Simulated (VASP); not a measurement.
# MnRh (Pm-3m) in VASP: a series of runs

Runs on MnRh. Level: PBEsol. Tasks: single point.

Everything below comes from runs of VASP 6.6.1. Logs are shortened: lines on timing, memory, paths and dates and some standing lists are left out, and cuts for length are marked.

### Step 1. The cell of the first run

Symmetry: Pm-3m, No. 221, cubic system. The conventional cell has a = 3.107 Å, b = 3.107 Å, c = 3.107 Å, α = 90.00°, β = 90.00°, γ = 90.00°. Within 3.5 Å of Mn (site symmetry m-3m) lie 8 Rh at 2.69 Å and 6 Mn at 3.11 Å. Rh (site symmetry m-3m) has 8 Mn at 2.69 Å and 6 Rh at 3.11 Å within 3.5 Å.

### Step 2. Single point, PBEsol, collinear spin, ferromagnetic start (15.00 Å³/atom)

INCAR reads:

```
SYSTEM = MnRh
  PREC = Accurate
  ENCUT = 520
  EDIFF = 1E-6
  ISMEAR = 0
  SIGMA = 0.15
  LREAL = .FALSE.
  LASPH = .TRUE.
  NELM = 150
  ALGO = Normal
  ISIF = 2
  LWAVE = .FALSE.
  LCHARG = .FALSE.
  ISPIN = 2
  MAGMOM = 2.45 0.7
  LORBIT = 11
  NUPDOWN = 3.15
  LMAXMIX = 4
  GGA = PS
  NBANDS = 25
```

KPOINTS reads:

```
regular mesh
0
G
  16 16 16
  0 0 0
```

POSCAR reads:

```
MnRh
1.0
    3.1070944006      0.0000000000      0.0000000000
    0.0000000000      3.1070944006      0.0000000000
    0.0000000000      0.0000000000      3.1070944006
Mn Rh
1 1
Direct
    0.0000000000      0.0000000000      0.0000000000
    0.5000000000      0.5000000000      0.5000000000
```

Potentials or basis: VASP PAW PBE potentials, release 64 (Mn_pv, Rh_pv).

Command:

```bash
$ cat potpaw_PBE.64/Mn_pv/POTCAR potpaw_PBE.64/Rh_pv/POTCAR > POTCAR
$ mpirun -np 1 vasp_std > vasp.out
```

OUTCAR:

```text
SYSTEM = MnRh
   PREC = Accurate
   ENCUT = 520
   EDIFF = 1E-6
   ISMEAR = 0
   LREAL = .FALSE.
   LASPH = .TRUE.
   NELM = 150
   ISIF = 2
   ISPIN = 2
   LORBIT = 11
   NUPDOWN = 3.15
   GGA = PS

 ion  position               nearest neighbor table
   1  0.000  0.000  0.000-   2 2.69   2 2.69   2 2.69   2 2.69   2 2.69   2 2.69   2 2.69   2 2.69

   2  0.500  0.500  0.500-   1 2.69   1 2.69   1 2.69   1 2.69   1 2.69   1 2.69   1 2.69   1 2.69

  LATTYP: Found a simple cubic cell.
 ALAT       =     3.1070944006

  Lattice vectors:

 A1 = (   3.1070944006,   0.0000000000,   0.0000000000)
 A2 = (   0.0000000000,   3.1070944006,   0.0000000000)
 A3 = (   0.0000000000,   0.0000000000,   3.1070944006)

Analysis of symmetry for initial positions (statically):
=====================================================================
 Subroutine PRICEL returns:
 Original cell was already a primitive cell.

 Routine SETGRP: Setting up the symmetry group for a
 simple cubic supercell.

 Subroutine GETGRP returns: Found 48 space group operations
 (whereof 48 operations were pure point group operations)
 out of a pool of 48 trial point group operations.

The static configuration has the point symmetry O_h .

Analysis of symmetry for dynamics (positions and initial velocities):
=====================================================================
 Subroutine PRICEL returns:
 Original cell was already a primitive cell.

 Routine SETGRP: Setting up the symmetry group for a
 simple cubic supercell.

 Subroutine GETGRP returns: Found 48 space group operations
 (whereof 48 operations were pure point group operations)
 out of a pool of 48 trial point group operations.

The dynamic configuration has the point symmetry O_h .

Analysis of structural, dynamic, and magnetic symmetry:
=====================================================================
 Subroutine PRICEL returns:
 Original cell was already a primitive cell.

 Routine SETGRP: Setting up the symmetry group for a
 simple cubic supercell.

 Subroutine GETGRP returns: Found 48 space group operations
 (whereof 48 operations were pure point group operations)
 out of a pool of 48 trial point group operations.

The overall configuration has the point symmetry O_h .

 Subroutine INISYM returns: Found 48 space group operations
 (whereof 48 operations are pure point group operations),
 and found     1 'primitive' translations

----------------------------------------------------------------------------------------

                                     Primitive cell

  volume of cell :      29.9960

  direct lattice vectors                    reciprocal lattice vectors
     3.107094401  0.000000000  0.000000000     0.321844100  0.000000000  0.000000000
     0.000000000  3.107094401  0.000000000     0.000000000  0.321844100  0.000000000
     0.000000000  0.000000000  3.107094401     0.000000000  0.000000000  0.321844100

  length of vectors
     3.107094401  3.107094401  3.107094401     0.321844100  0.321844100  0.321844100

  position of ions in fractional coordinates (direct lattice)
     0.000000000  0.000000000  0.000000000
     0.500000000  0.500000000  0.500000000

  ion indices of the primitive-cell ions
   primitive index   ion index
                 1           1
                 2           2

----------------------------------------------------------------------------------------

 KPOINTS: regular mesh

Automatic generation of k-mesh.
 Grid dimensions read from file:
 generate k-points for:   16   16   16

 Generating k-lattice:

  Cartesian coordinates                     Fractional coordinates (reciprocal lattice)
     0.020115256  0.000000000  0.000000000     0.062500000  0.000000000  0.000000000
     0.000000000  0.020115256  0.000000000     0.000000000  0.062500000  0.000000000
     0.000000000  0.000000000  0.020115256     0.000000000  0.000000000  0.062500000

  Length of vectors
     0.020115256  0.020115256  0.020115256

  Shift w.r.t. Gamma in fractional coordinates (k-lattice)
     0.000000000  0.000000000  0.000000000

 Subroutine IBZKPT returns following result:
 ===========================================

 Found    165 irreducible k-points:

 Following reciprocal coordinates:
            Coordinates               Weight
  0.000000  0.000000  0.000000      1.000000
  0.062500  0.000000  0.000000      6.000000
  0.125000  0.000000  0.000000      6.000000
  0.187500  0.000000  0.000000      6.000000
  0.250000  0.000000  0.000000      6.000000
  0.312500  0.000000  0.000000      6.000000
[... 16 lines left out ...]
  0.437500  0.125000  0.000000     24.000000
  0.500000  0.125000  0.000000     12.000000
 [... further k-points ...]
   k-points           NKPTS =    165   k-points in BZ     NKDIM =    165   number of bands    NBANDS=     25
   number of dos      NEDOS =    301   number of ions     NIONS =      2
   total plane-waves  NPLWV =  13824
   dimension x,y,z NGX =    24 NGY =   24 NGZ =   24
   dimension x,y,z NGXF=    48 NGYF=   48 NGZF=   48
   ions per type =               1   1
   NGX,Y,Z   is equivalent  to a cutoff of  12.84, 12.84, 12.84 a.u.
   NGXF,Y,Z  is equivalent  to a cutoff of  25.68, 25.68, 25.68 a.u.
 SYSTEM =  MnRh
   PREC   = accura    normal or accurate (medium, high low for compatibility)
   ISTART =      0    job   : 0-new  1-cont  2-samecut
   ICHARG =      2    charge: 1-file 2-atom 10-const
   ISPIN  =      2    spin polarized calculation?
   LNONCOLLINEAR =      F non collinear calculations
   LSORBIT =      F    spin-orbit coupling
   LASPH  =      T    aspherical Exc in radial PAW
   ENCUT  =  520.0 eV  38.22 Ry    6.18 a.u.   5.78  5.78  5.78*2*pi/ulx,y,z
   NELM   =    150;   NELMIN=  2; NELMDL= -5     # of ELM steps
   EDIFF  = 0.1E-05   stopping-criterion for ELM
   LREAL  =      F    real-space projection
   EDIFFG = 0.1E-04   stopping-criterion for IOM
   NSW    =      0    number of steps for IOM
   IBRION =     -1    ionic relax: 0-MD 1-quasi-New 2-CG
   NFREE  =      0    steps in history (QN), initial steepest desc. (CG)
   ISIF   =      2    stress and relaxation
   ISYM   =      2    0-nonsym 1-usesym 2-fastsym
   POTIM  = 0.5000    time-step for ionic-motion
   TEBEG  =    0.0;   TEEND  =   0.0 temperature during run
   PSTRESS=    0.0 pullay stress
   NELECT =      28.0000    total number of electrons
   NUPDOWN=       3.1500    fix difference up-down
   EMIN   =  10.00;   EMAX   =-10.00  energy-range for DOS
   EFERMI =   0.00;   METHOD = LEGACY
   ISMEAR =     0;   SIGMA  =   0.15  broadening in eV -4-tet -1-fermi 0-gaus
   EFERMI_NEDOS =   21; number of points for ismear=-14 and -15
   IALGO  =     38    algorithm
   IMIX   =      4    mixing-type and parameters
     AMIX     =   0.40;   BMIX     =  1.00
     AMIX_MAG =   1.60;   BMIX_MAG =  1.00
  volume/ion in A,a.u.               =      15.00       101.21
  Fermi-wavevector in a.u.,A,eV,Ry     =   1.599950  3.023467 34.828735  2.559840
  Thomas-Fermi vector in A             =   2.697162
   LORBIT       =     11    0 simple, 1 ext, 2 COOP (PROOUT), +10 PAW based schemes
   GGA     = PS    functional components
   LHFCALC =     F    Hartree Fock is set to
   AEXX    =    0.0000 exact exchange contribution
   IVDW    =     0    specifies the selected vdW correction
   LEPSILON=     F    determine dielectric tensor
   LRPA    =     F    only Hartree local field effects (RPA)
 spin polarized calculation
 Gauss-broadening in eV      SIGMA  =   0.15
  energy-cutoff  :      520.00
  volume of cell :       30.00
 maximum number of plane-waves:       840
 NGX is ok and might be reduce to    24
   NGX = 11   NGY = 11   NGZ = 11

 number of electron      27.9999983 magnetization       3.1499988

 Free energy of the ion-electron system (eV)
  ---------------------------------------------------
  ext. energy  EPLUGINS =         0.00000000
  ---------------------------------------------------
  free energy    TOTEN  =       -17.47558994 eV

  energy without entropy =      -17.42889038  energy(sigma->0) =      -17.45224016

 E-fermi :   9.0995     XC(G=0): -12.9190

 val. band max:        9.0981174286   @ k =   0.4375   0.3125   0.0625
 cond. band min:       8.3067370135   @ k =   0.5000   0.2500   0.0000
 fundamental gap:     -0.7913804151
 Fermi energy:         8.3042080004

 spin component 1

 k-point     1 :       0.0000    0.0000    0.0000
  band No.  band energies     occupation
      1     -40.9190      1.00000
      2     -40.9190      1.00000
      3     -40.9190      1.00000
      4     -37.5608      1.00000
      5     -37.5608      1.00000
      6     -37.5608      1.00000
[... 17 lines left out ...]
     24      27.8278      0.00000
     25      27.8278      0.00000
[... 621 lines left out ...]
      3     -40.9114      1.00000
      4     -37.6492      1.00000
      5     -37.5708      1.00000
      6     -37.5591      1.00000
[... 17 lines left out ...]
     24      25.6734      0.00000
     25      26.7896      0.00000

 [... further k-points ...]

 spin component 2

 k-point     1 :       0.0000    0.0000    0.0000
  band No.  band energies     occupation
      1     -37.7221      1.00000
      2     -37.7221      1.00000
      3     -37.7221      1.00000
      4     -37.3888      1.00000
      5     -37.3888      1.00000
      6     -37.3888      1.00000
[... 17 lines left out ...]
     24      27.8860      0.00000
     25      27.8860      0.00000
[... 621 lines left out ...]
      3     -37.6351      1.00000
      4     -37.4775      1.00000
      5     -37.4659      1.00000
      6     -37.4517      1.00000
[... 17 lines left out ...]
     24      25.9026      0.00000
     25      27.4211      0.00000

 [... further k-points ...]
[... 5 lines left out ...]
  --------------------------------------------------------------------------------------
  -------------------------------------------------------------------------------------
  Total       -3.9103112     -3.9103112     -3.9103112      0.0000000      0.0000000     -0.0000000
  in kB     -208.8615813   -208.8615813   -208.8615813      0.0000000      0.0000000     -0.0000000
  external PRESSURE =    -208.8615813 kB  Pullay stress =       0.0000000 kB

 VOLUME and BASIS-vectors are now :
 -----------------------------------------------------------------------------
  energy-cutoff  :      520.00
  volume of cell :       30.00
      direct lattice vectors                 reciprocal lattice vectors
     3.107094401  0.000000000  0.000000000     0.321844100  0.000000000  0.000000000
     0.000000000  3.107094401  0.000000000     0.000000000  0.321844100  0.000000000
     0.000000000  0.000000000  3.107094401     0.000000000  0.000000000  0.321844100

 POSITION                                       TOTAL-FORCE (eV/Angst)
 -----------------------------------------------------------------------------------
      0.00000      0.00000      0.00000         0.000000      0.000000      0.000000
      1.55355      1.55355      1.55355         0.000000      0.000000      0.000000
 -----------------------------------------------------------------------------------
    total drift:                                0.000000      0.000000     -0.000000

  FREE ENERGIE OF THE ION-ELECTRON SYSTEM (eV)
  ---------------------------------------------------
  free  energy   TOTEN  =       -17.4755899389 eV

  energy  without entropy=      -17.4288903801  energy(sigma->0) =      -17.45224016

 total charge

# of ion       s       p       d       tot
------------------------------------------
    1        0.328   6.246   4.913  11.487
    2        0.371   6.232   7.080  13.682
--------------------------------------------------
tot          0.699  12.478  11.993  25.170

 magnetization (x)

# of ion       s       p       d       tot
------------------------------------------
    1        0.018   0.010   3.212   3.240
    2       -0.029  -0.020  -0.113  -0.163
--------------------------------------------------
tot         -0.011  -0.010   3.099   3.078
```

Run time: 65 s. Hardware: 1 thread of Intel Xeon 6975P-C (Granite Rapids), shared host; peak memory 0.29 GiB.

What came out:

```
Free energy                                           : -17.4756 eV
Pressure                                              : -20.9 GPa
Net moment                                            : 3.15 μB per cell
Site moments                                          : Mn +3.24; Rh -0.16 μB
Valence electrons inside the program's atomic spheres : Mn 11.49; Rh 13.68
```

Caveat: the cell stands under tension; the PAW data sets were made with another functional, which shifts forces and pressure a little; the total moment is fixed, so each spin has its own Fermi level and the state may be an excited one.

### Step 3. Single point, PBEsol, collinear spin, ferromagnetic start (15.00 Å³/atom)

INCAR, as its differences from that of step 2:

```diff
@@ -12,9 +12,11 @@
   LWAVE = .FALSE.
-  LCHARG = .FALSE.
+  LCHARG = .TRUE.
   ISPIN = 2
-  MAGMOM = 2.45 0.7
+  MAGMOM = 0.35 0.1
   LORBIT = 11
-  NUPDOWN = 3.15
+  NUPDOWN = 0.45
   LMAXMIX = 4
   GGA = PS
+  LELF = .TRUE.
+  LVHAR = .TRUE.
   NBANDS = 25
```

KPOINTS is that of step 2.

POSCAR is that of step 2.

Potentials or basis: VASP PAW PBE potentials, release 64 (Mn_pv, Rh_pv).

Command:

```bash
$ cat potpaw_PBE.64/Mn_pv/POTCAR potpaw_PBE.64/Rh_pv/POTCAR > POTCAR
$ mpirun -np 1 vasp_std > vasp.out
```

Wall time 77 s (1 thread of Intel Xeon 6975P-C (Granite Rapids), shared host); peak memory 0.29 GiB.

It converged, with:

```yaml
Free_energy: -16.4440 eV
Pressure: -32.1 GPa
Net_moment: 0.45 μB per cell
Site_moments: Mn +0.82; Rh -0.37 μB
Valence_electrons_inside_the_program's_atomic_spheres: Mn 11.52; Rh 13.62
```

Caveat: the cell stands under tension; the PAW data sets were made with another functional, which shifts forces and pressure a little; the total moment is fixed, so each spin has its own Fermi level and the state may be an excited one.

[end of part 1 of 2]
